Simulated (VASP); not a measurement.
# MnO in VASP: a series of runs, part 2 of 2

VASP 6.6.1. Earlier steps stand in the parts before.

**3. Single point, PBE, collinear spin, ferromagnetic start**

This run uses another cell than the first one.

Contents of INCAR:

```
PREC = Accurate ; ENCUT = 520
EDIFF = 1E-6 ; ISMEAR = 0
SIGMA = 0.05 ; LREAL = False
LASPH = True ; NELM = 150
ALGO = Normal ; ISIF = 2
LWAVE = False ; LCHARG = False
ISPIN = 2 ; MAGMOM = 4.44 0.5
LORBIT = 11 ; LMAXMIX = 4
GGA = PE ; NBANDS = 20
```

Contents of KPOINTS:

```
regular mesh
0
Gamma
  1 1 18
```

Contents of POSCAR:

```
MnO
1.0
    9.9000000000      0.0000000000      0.0000000000
    0.0000000000      9.3000000000      0.0000000000
    0.0000000000      0.0000000000      3.5985559042
Mn O
1 1
Direct
    0.4545636881      0.5000000000      0.0000000000
    0.5454363119      0.5000000000      0.5000000000
```

Potentials or basis: VASP PAW PBE potentials, release 64 (Mn_pv, O).

The run is started by

```
$ cat potpaw_PBE.64/Mn_pv/POTCAR potpaw_PBE.64/O/POTCAR > POTCAR
$ mpirun -np 1 vasp_std > vasp.out
```

OUTCAR:

```text
PREC = Accurate
   ENCUT = 520
   EDIFF = 1E-6
   ISMEAR = 0
   LREAL = False
   LASPH = True
   NELM = 150
   ISIF = 2
   ISPIN = 2
   LORBIT = 11
   GGA = PE

 ion  position               nearest neighbor table
   1  0.455  0.500  0.000-   2 2.01   2 2.01
   2  0.545  0.500  0.500-   1 2.01   1 2.01

  LATTYP: Found a simple orthorhombic cell.
 ALAT       =     3.5985559042
 B/A-ratio  =     2.5843700216
 C/A-ratio  =     2.7511035714

  Lattice vectors:

 A1 = (   0.0000000000,   0.0000000000,  -3.5985559042)
[... 657 lines left out ...]
  external PRESSURE =     -15.5064317 kB  Pullay stress =       0.0000000 kB

 VOLUME and BASIS-vectors are now :
 -----------------------------------------------------------------------------
  energy-cutoff  :      520.00
  volume of cell :      331.32
      direct lattice vectors                 reciprocal lattice vectors
     9.900000000  0.000000000  0.000000000     0.101010101  0.000000000  0.000000000
     0.000000000  9.300000000  0.000000000     0.000000000  0.107526882  0.000000000
     0.000000000  0.000000000  3.598555904     0.000000000  0.000000000  0.277889250

 POSITION                                       TOTAL-FORCE (eV/Angst)
 -----------------------------------------------------------------------------------
      4.50018      4.65000      0.00000         2.896881      0.000000      0.000000
      5.39982      4.65000      1.79928        -2.896881      0.000000      0.000000
 -----------------------------------------------------------------------------------
    total drift:                                0.000270     -0.000000     -0.000003

  FREE ENERGIE OF THE ION-ELECTRON SYSTEM (eV)
  ---------------------------------------------------
  free  energy   TOTEN  =       -14.2819810273 eV

  energy  without entropy=      -14.2819810273  energy(sigma->0) =      -14.28198103

 total charge

# of ion       s       p       d       tot
------------------------------------------
    1        0.263   6.142   4.862  11.267
    2        1.569   3.303   0.000   4.872
--------------------------------------------------
tot          1.833   9.444   4.862  16.139

 magnetization (x)

# of ion       s       p       d       tot
------------------------------------------
    1        0.118   0.046   4.188   4.353
    2        0.007   0.049   0.000   0.056
--------------------------------------------------
tot          0.126   0.095   4.188   4.409
```

OSZICAR:

```text
N       E                     dE             d eps       ncg     rms          rms(c)
DAV:   1     0.101754495681E+03    0.10175E+03   -0.85517E+03   960   0.643E+02
DAV:   2     0.190049866957E+01   -0.99854E+02   -0.92538E+02   960   0.169E+02
[... 19 lines left out ...]
DAV:  22    -0.142819131188E+02   -0.67425E-04   -0.36470E-06   896   0.768E-03    0.143E-03
DAV:  23    -0.142819627815E+02   -0.49663E-04   -0.33476E-06   800   0.563E-03    0.648E-04
DAV:  24    -0.142819738356E+02   -0.11054E-04   -0.62162E-07   836   0.256E-03    0.434E-04
DAV:  25    -0.142819776554E+02   -0.38197E-05   -0.12302E-07   764   0.103E-03    0.256E-04
DAV:  26    -0.142819802126E+02   -0.25572E-05   -0.12301E-07   744   0.829E-04    0.132E-04
DAV:  27    -0.142819810273E+02   -0.81468E-06   -0.66222E-08   832   0.621E-04
   1 F= -.14281981E+02 E0= -.14281981E+02  d E =-.336804E-18  mag=     5.0000
```

stdout:

```text
POSCAR found type information on POSCAR MnO
 POSCAR found :  2 types and       2 ions
 scaLAPACK will be used
 LDA part: xc-table for (Slater+PW92), standard interpolation
 POSCAR, INCAR and KPOINTS ok, starting setup
 FFT: planning ... GRIDC
 FFT: planning ... GRID_SOFT
 FFT: planning ... GRID
 WAVECAR not read
 entering main loop
```

Run time: 2.1 min. Hardware: 1 thread of Intel Xeon Platinum 8488C (Sapphire Rapids), shared host; peak memory 0.57 GiB.

What came out:

```yaml
Free_energy: -14.2820 eV
Largest_force: 2.897 eV/Å
Band_gap_on_the_k_mesh: 1.09 eV
Net_moment: 5.00 μB per cell
Site_moments: Mn +4.35; O +0.06 μB
Valence_electrons_inside_the_program's_atomic_spheres: Mn 11.27; O 4.87
```

Forces on the atoms (eV/Å):
```
Mn   2.897  0.000  0.000
O   -2.897  0.000  0.000
```

Caveat: only a ferromagnetic start was run, and an antiferromagnetic order may lie lower in energy.

**4. Single point, PBE, collinear spin, ferromagnetic start**

This run uses another cell than the first one.

Contents of INCAR:

```
SYSTEM = MnO
PREC     = Accurate       ! precision mode
ENCUT    = 520            ! plane-wave cutoff, eV
EDIFF    = 1E-6           ! SCF threshold, eV
ISMEAR   = 0              ! smearing method
SIGMA    = 0.05           ! smearing width, eV
LREAL    = .False.        ! projectors in reciprocal space
LASPH    = .True.         ! aspherical terms in the spheres
NELM     = 150            ! most SCF steps
ALGO     = Normal         ! electronic algorithm
ISIF     = 2              ! what is computed and relaxed
LWAVE    = .False.        ! write WAVECAR
LCHARG   = .False.        ! write CHGCAR
ISPIN    = 2              ! spin polarisation
MAGMOM   = 4.44 0.5       ! initial moments
LORBIT   = 11             ! projections on sites
LMAXMIX  = 4              ! l up to which the mixer works
GGA      = PE             ! functional
NBANDS   = 20             ! bands
```

Contents of KPOINTS:

```
Automatic mesh
0
Gamma
  1 1 18
  0 0 0
```

Contents of POSCAR:

```
MnO
1.0
    9.9000000000      0.0000000000      0.0000000000
    0.0000000000      9.3000000000      0.0000000000
    0.0000000000      0.0000000000      3.6116125046
Mn O
1 1
Direct
    0.4912349686      0.5000000000      0.0000000000
    0.5087650314      0.5000000000      0.5000000000
```

The run is started by

```
$ cat potpaw_PBE.64/Mn_pv/POTCAR potpaw_PBE.64/O/POTCAR > POTCAR
$ mpirun -np 1 vasp_std > vasp.out
```

Wall time 2.2 min (1 thread of Intel Xeon Platinum 8488C (Sapphire Rapids), shared host); peak memory 0.56 GiB.

Results (log left out):

```
Free energy                                           : -15.1547 eV
Largest force                                         : 0.014 eV/Å
Band gap on the k mesh                                : 0.58 eV (least direct gap 1.15 eV)
Net moment                                            : 5.00 μB per cell
Site moments                                          : Mn +4.25; O +0.12 μB
Valence electrons inside the program's atomic spheres : Mn 11.48; O 5.01
```

Forces on the atoms (eV/Å):
```
Mn  -0.014  0.000  0.000
O    0.014  0.000  0.000
```

Levels at points of the mesh, in eV from the valence-band top:
Spin up:
```csv
k point,band 10,band 11,band 12,band 13,band 14,band 15
"(0.00, 0.00, 0.00)",-2.83,-2.26,-2.23,1.95,3.41,3.46
"(0.00, 0.00, 0.50)",-1.56,-0.11,0.00,3.96,4.13,5.25
```
Spin down:
| k point | band 4 | band 5 | band 6 | band 7 | band 8 | band 9 | band 10 | band 11 |
| --- | --- | --- | --- | --- | --- | --- | --- | --- |
| (0.00, 0.00, 0.00) | -17.87 | -3.43 | -2.74 | -2.64 | 0.58 | 1.07 | 1.07 | 1.21 |
| (0.00, 0.00, 0.50) | -17.20 | -6.03 | -3.39 | -3.35 | 1.15 | 1.15 | 1.38 | 3.02 |

Caveat: only a ferromagnetic start was run, and an antiferromagnetic order may lie lower in energy.

**5. Overview**

| cell | k mesh | gap on the mesh (eV) | moment (μB) | largest force (eV/Å) |
| --- | --- | --- | --- | --- |
| a = 9.000, b = 9.300, c = 3.998 Å, 2 atoms, atomic positions A | 1 × 1 × 16 | 1.23 | 5.00 | 0.58 |
| a = 9.900, b = 9.300, c = 3.599 Å, 2 atoms, atomic positions B | 1 × 1 × 18 | 1.09 | 5.00 | 2.90 |
| a = 9.900, b = 9.300, c = 3.612 Å, 2 atoms, atomic positions C | 1 × 1 × 18 | 0.58 | 5.00 | 0.01 |

Alike in all rows: task single point; level PBE; potentials or basis VASP PAW PBE potentials, release 64 (Mn_pv, O); spin collinear, ferromagnetic start; cutoff (eV) 520; smearing gaussian 0.05 eV.

Caveats: only a ferromagnetic start was run, and an antiferromagnetic order may lie lower in energy.

Total energies depend on the potentials used, so only differences within one code and one set of settings carry meaning.
